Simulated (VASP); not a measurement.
# In2Au (Fm-3m) in VASP: settings compared, part 2 of 2

VASP 6.6.1. Earlier steps stand in the parts before.

### Step 3. Single point, PBEsol

INCAR

```
  PREC = Accurate
  ENCUT = 520
  EDIFF = 1E-6
  ISMEAR = 1
  SIGMA = 0.1
  LREAL = False
  LASPH = True
  NELM = 100
  ALGO = Normal
  ISIF = 2
  LWAVE = False
  LCHARG = False
  GGA = PS
  NBANDS = 26
```

KPOINTS

```
regular mesh
0
Gamma
  9 9 9
```

POSCAR

```
In2Au
1.0
    4.5976080000      0.0000000000      0.0000000000
    2.2988040000      3.9816453246      0.0000000000
    2.2988040000      1.3272151082      3.7539312124
In Au
2 1
Direct
    0.2500000000      0.2500000000      0.2500000000
    0.7500000000      0.7500000000      0.7500000000
    0.0000000000      0.0000000000      0.0000000000
```

Potentials or basis: VASP PAW PBE potentials, release 64 (In_d, Au).

Started as:

```
cat potpaw_PBE.64/In_d/POTCAR potpaw_PBE.64/Au/POTCAR > POTCAR
mpirun -np 1 vasp_std > vasp.out
```

OUTCAR:

```text
PREC = Accurate
   ENCUT = 520
   EDIFF = 1E-6
   ISMEAR = 1
   LREAL = False
   LASPH = True
   NELM = 100
   ISIF = 2
   GGA = PS

 ion  position               nearest neighbor table
   1  0.250  0.250  0.250-   3 2.82   3 2.82   3 2.82   3 2.82   2 3.25   2 3.25   2 3.25   2 3.25
                             2 3.25   2 3.25
   2  0.750  0.750  0.750-   3 2.82   3 2.82   3 2.82   3 2.82   1 3.25   1 3.25   1 3.25   1 3.25
                             1 3.25   1 3.25
   3  0.000  0.000  0.000-   2 2.82   1 2.82   2 2.82   1 2.82   2 2.82   1 2.82   2 2.82   1 2.82

  LATTYP: Found a face centered cubic cell.
 ALAT       =     6.5019995880

  Lattice vectors:

 A1 = (   4.5976080000,   0.0000000000,   0.0000000000)
 A2 = (   2.2988040000,   3.9816453246,   0.0000000000)
 A3 = (   2.2988040000,   1.3272151082,   3.7539312124)

Analysis of symmetry for initial positions (statically):
=====================================================================
 Subroutine PRICEL returns:
 Original cell was already a primitive cell.

 Routine SETGRP: Setting up the symmetry group for a
 face centered cubic supercell.

 Subroutine GETGRP returns: Found 48 space group operations
 (whereof 48 operations were pure point group operations)
 out of a pool of 48 trial point group operations.

The static configuration has the point symmetry O_h .

Analysis of symmetry for dynamics (positions and initial velocities):
=====================================================================
 Subroutine PRICEL returns:
 Original cell was already a primitive cell.

 Routine SETGRP: Setting up the symmetry group for a
 face centered cubic supercell.

 Subroutine GETGRP returns: Found 48 space group operations
 (whereof 48 operations were pure point group operations)
 out of a pool of 48 trial point group operations.

The dynamic configuration has the point symmetry O_h .

 Subroutine INISYM returns: Found 48 space group operations
 (whereof 48 operations are pure point group operations),
 and found     1 'primitive' translations

----------------------------------------------------------------------------------------

                                     Primitive cell

  volume of cell :      68.7196

  direct lattice vectors                    reciprocal lattice vectors
     4.597608000  0.000000000  0.000000000     0.217504407 -0.125576228 -0.088795802
     2.298804000  3.981645325  0.000000000     0.000000000  0.251152455 -0.088795802
     2.298804000  1.327215108  3.753931212     0.000000000  0.000000000  0.266387407

  length of vectors
     4.597608000  4.597608000  4.597608000     0.266387407  0.266387407  0.266387407

  position of ions in fractional coordinates (direct lattice)
     0.250000000  0.250000000  0.250000000
     0.750000000  0.750000000  0.750000000
     0.000000000  0.000000000  0.000000000

  ion indices of the primitive-cell ions
   primitive index   ion index
                 1           1
                 2           2
                 3           3

----------------------------------------------------------------------------------------

 KPOINTS: regular mesh

Automatic generation of k-mesh.
 Grid dimensions read from file:
 generate k-points for:    9    9    9

 Generating k-lattice:

  Cartesian coordinates                     Fractional coordinates (reciprocal lattice)
     0.024167156 -0.013952914 -0.009866200     0.111111111  0.000000000  0.000000000
     0.000000000  0.027905828 -0.009866200     0.000000000  0.111111111 -0.000000000
     0.000000000  0.000000000  0.029598601     0.000000000  0.000000000  0.111111111

  Length of vectors
     0.029598601  0.029598601  0.029598601

  Shift w.r.t. Gamma in fractional coordinates (k-lattice)
     0.000000000  0.000000000  0.000000000

 Subroutine IBZKPT returns following result:
 ===========================================

 Found     35 irreducible k-points:

 Following reciprocal coordinates:
            Coordinates               Weight
  0.000000  0.000000  0.000000      1.000000
  0.111111 -0.000000 -0.000000      8.000000
  0.222222 -0.000000 -0.000000      8.000000
  0.333333  0.000000 -0.000000      8.000000
  0.444444 -0.000000 -0.000000      8.000000
  0.111111  0.111111 -0.000000      6.000000
[... 16 lines left out ...]
 -0.333333  0.333333  0.000000     12.000000
  0.444444  0.444444 -0.000000      6.000000
 [... further k-points ...]
   k-points           NKPTS =     35   k-points in BZ     NKDIM =     35   number of bands    NBANDS=     26
   number of dos      NEDOS =    301   number of ions     NIONS =      3
   total plane-waves  NPLWV =  46656
   dimension x,y,z NGX =    36 NGY =   36 NGZ =   36
   dimension x,y,z NGXF=    72 NGYF=   72 NGZF=   72
   ions per type =               2   1
   NGX,Y,Z   is equivalent  to a cutoff of  13.02, 13.02, 13.02 a.u.
   NGXF,Y,Z  is equivalent  to a cutoff of  26.03, 26.03, 26.03 a.u.
 SYSTEM =  unknown system
   PREC   = accura    normal or accurate (medium, high low for compatibility)
   ISTART =      0    job   : 0-new  1-cont  2-samecut
   ICHARG =      2    charge: 1-file 2-atom 10-const
   ISPIN  =      1    spin polarized calculation?
   LNONCOLLINEAR =      F non collinear calculations
   LSORBIT =      F    spin-orbit coupling
   LASPH  =      T    aspherical Exc in radial PAW
   ENCUT  =  520.0 eV  38.22 Ry    6.18 a.u.   8.55  8.55  8.55*2*pi/ulx,y,z
   NELM   =    100;   NELMIN=  2; NELMDL= -5     # of ELM steps
   EDIFF  = 0.1E-05   stopping-criterion for ELM
   LREAL  =      F    real-space projection
   EDIFFG = 0.1E-04   stopping-criterion for IOM
   NSW    =      0    number of steps for IOM
   IBRION =     -1    ionic relax: 0-MD 1-quasi-New 2-CG
   NFREE  =      0    steps in history (QN), initial steepest desc. (CG)
   ISIF   =      2    stress and relaxation
   ISYM   =      2    0-nonsym 1-usesym 2-fastsym
   POTIM  = 0.5000    time-step for ionic-motion
   TEBEG  =    0.0;   TEEND  =   0.0 temperature during run
   PSTRESS=    0.0 pullay stress
   NELECT =      37.0000    total number of electrons
   NUPDOWN=      -1.0000    fix difference up-down
   EMIN   =  10.00;   EMAX   =-10.00  energy-range for DOS
   EFERMI =   0.00;   METHOD = LEGACY
   ISMEAR =     1;   SIGMA  =   0.10  broadening in eV -4-tet -1-fermi 0-gaus
   EFERMI_NEDOS =   21; number of points for ismear=-14 and -15
   IALGO  =     38    algorithm
   IMIX   =      4    mixing-type and parameters
     AMIX     =   0.40;   BMIX     =  1.00
     AMIX_MAG =   1.60;   BMIX_MAG =  1.00
  volume/ion in A,a.u.               =      22.91       154.58
  Fermi-wavevector in a.u.,A,eV,Ry     =   1.331829  2.516792 24.133585  1.773768
  Thomas-Fermi vector in A             =   2.460810
   LORBIT       =      0    0 simple, 1 ext, 2 COOP (PROOUT), +10 PAW based schemes
   GGA     = PS    functional components
   LHFCALC =     F    Hartree Fock is set to
   AEXX    =    0.0000 exact exchange contribution
   IVDW    =     0    specifies the selected vdW correction
   LEPSILON=     F    determine dielectric tensor
   LRPA    =     F    only Hartree local field effects (RPA)
 non-spin polarized calculation
 Methfessel and Paxton  Order N= 1 SIGMA  =   0.10
  energy-cutoff  :      520.00
  volume of cell :       68.72
 maximum number of plane-waves:      1868
 NGX is ok and might be reduce to    36
   NGX = 17   NGY = 17   NGZ = 17

 number of electron      36.9999987 magnetization

 Free energy of the ion-electron system (eV)
  ---------------------------------------------------
  ext. energy  EPLUGINS =         0.00000000
  ---------------------------------------------------
  free energy    TOTEN  =       -10.63872153 eV

  energy without entropy =      -10.63672389  energy(sigma->0) =      -10.63805565

 E-fermi :   8.0991     XC(G=0): -10.9236

 val. band max:        8.0963423094   @ k =   0.2222   0.2222  -0.0000
 cond. band min:       8.1107427761   @ k =   0.1111   0.1111  -0.0000
 fundamental gap:      0.0144004668
 Fermi energy:         8.0991143019

 k-point     1 :       0.0000    0.0000    0.0000
  band No.  band energies     occupation
      1      -6.8601      2.00000
      2      -6.8601      2.00000
      3      -6.7059      2.00000
      4      -6.7059      2.00000
      5      -6.7059      2.00000
      6      -6.4237      2.00000
[... 18 lines left out ...]
     25      13.5363      0.00000
     26      13.5363      0.00000
[... 644 lines left out ...]
      4      -6.5666      2.00000
      5      -6.5666      2.00000
      6      -6.5311      2.00000
[... 18 lines left out ...]
     25      18.4236      0.00000
     26      18.5829      0.00000

 [... further k-points ...]
[... 5 lines left out ...]
  --------------------------------------------------------------------------------------
  -------------------------------------------------------------------------------------
  Total        0.5707942      0.5707942      0.5707942     -0.0000000      0.0000000      0.0000000
  in kB       13.3078923     13.3078923     13.3078923     -0.0000000      0.0000000      0.0000000
  external PRESSURE =      13.3078923 kB  Pullay stress =       0.0000000 kB

 VOLUME and BASIS-vectors are now :
 -----------------------------------------------------------------------------
  energy-cutoff  :      520.00
  volume of cell :       68.72
      direct lattice vectors                 reciprocal lattice vectors
     4.597608000  0.000000000  0.000000000     0.217504407 -0.125576228 -0.088795802
     2.298804000  3.981645325  0.000000000     0.000000000  0.251152455 -0.088795802
     2.298804000  1.327215108  3.753931212     0.000000000  0.000000000  0.266387407

 POSITION                                       TOTAL-FORCE (eV/Angst)
 -----------------------------------------------------------------------------------
      2.29880      1.32722      0.93848         0.000000     -0.000000     -0.000000
      6.89641      3.98165      2.81545        -0.000000      0.000000      0.000000
      0.00000      0.00000      0.00000         0.000000      0.000000      0.000000
 -----------------------------------------------------------------------------------
    total drift:                                0.000000      0.000000      0.000000

  FREE ENERGIE OF THE ION-ELECTRON SYSTEM (eV)
  ---------------------------------------------------
  free  energy   TOTEN  =       -10.6387215273 eV

  energy  without entropy=      -10.6367238895  energy(sigma->0) =      -10.63805565
```

OSZICAR:

```text
N       E                     dE             d eps       ncg     rms          rms(c)
DAV:   1     0.340804925782E+03    0.34080E+03   -0.17702E+04  1820   0.187E+03
DAV:   2     0.186196080904E+02   -0.32219E+03   -0.31014E+03  1846   0.435E+02
DAV:   3    -0.105193324492E+02   -0.29139E+02   -0.28688E+02  2160   0.146E+02
DAV:   4    -0.113843640990E+02   -0.86503E+00   -0.86309E+00  2196   0.252E+01
DAV:   5    -0.114259589525E+02   -0.41595E-01   -0.41592E-01  2688   0.504E+00    0.833E+00
DAV:   6    -0.107158411829E+02    0.71012E+00   -0.28918E+00  1964   0.133E+01    0.465E+00
DAV:   7    -0.106586413523E+02    0.57200E-01   -0.15522E-01  2492   0.492E+00    0.264E+00
DAV:   8    -0.106399766016E+02    0.18665E-01   -0.39024E-02  2428   0.238E+00    0.311E-01
DAV:   9    -0.106386797649E+02    0.12968E-02   -0.66151E-03  2478   0.116E+00    0.231E-01
DAV:  10    -0.106387065553E+02   -0.26790E-04   -0.61024E-04  2222   0.245E-01    0.469E-02
DAV:  11    -0.106387158937E+02   -0.93383E-05   -0.16224E-05  2074   0.307E-02    0.164E-02
DAV:  12    -0.106387209931E+02   -0.50994E-05   -0.55606E-06  1658   0.174E-02    0.460E-03
DAV:  13    -0.106387215273E+02   -0.53423E-06   -0.72708E-07  1488   0.726E-03
   1 F= -.10638722E+02 E0= -.10638056E+02  d E =-.199764E-02
```

stdout:

```text
POSCAR found type information on POSCAR InAu
 POSCAR found :  2 types and       3 ions
 scaLAPACK will be used
 -----------------------------------------------------------------------------
|                                                                             |
|                                                                             |
|     You enforced a specific xc type in the INCAR file but a different       |
|     I HOPE YOU KNOW WHAT YOU ARE DOING!                                     |
|                                                                             |
 -----------------------------------------------------------------------------

 LDA part: xc-table for (Slater+PW92), standard interpolation
 POSCAR, INCAR and KPOINTS ok, starting setup
 FFT: planning ... GRIDC
 FFT: planning ... GRID_SOFT
 FFT: planning ... GRID
 WAVECAR not read
 entering main loop
```

Run time: 83 s. Hardware: 1 thread of Intel Xeon 8259CL, shared host; peak memory 0.23 GiB.

Results:

| Quantity | Value |
| --- | --- |
| Free energy | -10.6387 eV |
| Pressure | 1.3 GPa |
| Band gap on the k mesh | zero (an odd number of electrons rules out a gap without spin polarisation) |

Levels at points of the mesh, in eV from the Fermi level:
```csv
k point,band 17,band 18,band 19,band 20,band 21,band 22
"(0.00, 0.00, 0.00)",0.17,2.97,2.97,2.97,3.61,3.61
```

Caveat: the PAW data sets were made with another functional, which shifts forces and pressure a little; spin-orbit coupling is left out, which moves the levels of the heavy elements.

### Step 4. Single point, BLYP

INCAR

```
SYSTEM = In2Au
AGGAC = 1.0
AGGAX = 1.0
ALDAC = 0.0
ALDAX = 1.0
ALGO = Normal
EDIFF = 1E-6
ENCUT = 520
GGA = B5
ISIF = 2
ISMEAR = 1
LASPH = .TRUE.
LCHARG = .TRUE.
LELF = .TRUE.
LREAL = .FALSE.
LVHAR = .TRUE.
LWAVE = .FALSE.
NBANDS = 26
NELM = 100
PREC = Accurate
SIGMA = 0.1
```

KPOINTS

```
k-points
0
G
  9 9 9
  0 0 0
```

POSCAR is that of step 3.

Started as:

```
cat potpaw_PBE.64/In_d/POTCAR potpaw_PBE.64/Au/POTCAR > POTCAR
mpirun -np 1 vasp_std > vasp.out
```

Wall time 2 min (1 thread of Intel Xeon 8259CL, shared host); peak memory 0.24 GiB.

The run converged. Its results:

```
Free energy            : -6.6109 eV
Pressure               : 12.2 GPa
Band gap on the k mesh : zero (an odd number of electrons rules out a gap without spin polarisation)
```

Levels at points of the mesh, in eV from the Fermi level:
```tsv
k point	band 14	band 15	band 16	band 17	band 18	band 19	band 20	band 21	band 22	band 23
(0.00, 0.00, 0.00)	-5.85	-5.00	-5.00	-0.08	2.95	2.95	2.95	3.66	3.66	3.66
```

Caveat: the cell stands under pressure; the PAW data sets were made with another functional, which shifts forces and pressure a little; spin-orbit coupling is left out, which moves the levels of the heavy elements.

### Step 5. Summary

```tsv
level	potentials or basis	gap on the mesh (eV)	pressure (GPa)
LDA	VASP PAW LDA potentials, release 64 (In_d, Au)	none	-0.9
PBEsol	VASP PAW PBE potentials, release 64 (In_d, Au)	none	1.3
BLYP	VASP PAW PBE potentials, release 64 (In_d, Au)	none	12.2
```

Alike in all rows: task single point; no spin polarisation; cell as given; k mesh 9 × 9 × 9; cutoff (eV) 520; smearing methfessel-paxton 0.1 eV.

Caveats: spin-orbit coupling is left out, which moves the levels of the heavy elements; the PAW data sets were made with another functional, which shifts forces and pressure a little (at least some runs); the cell stands under pressure (at least some runs).

Total energies depend on the potentials used, so only differences within one code and one set of settings carry meaning.
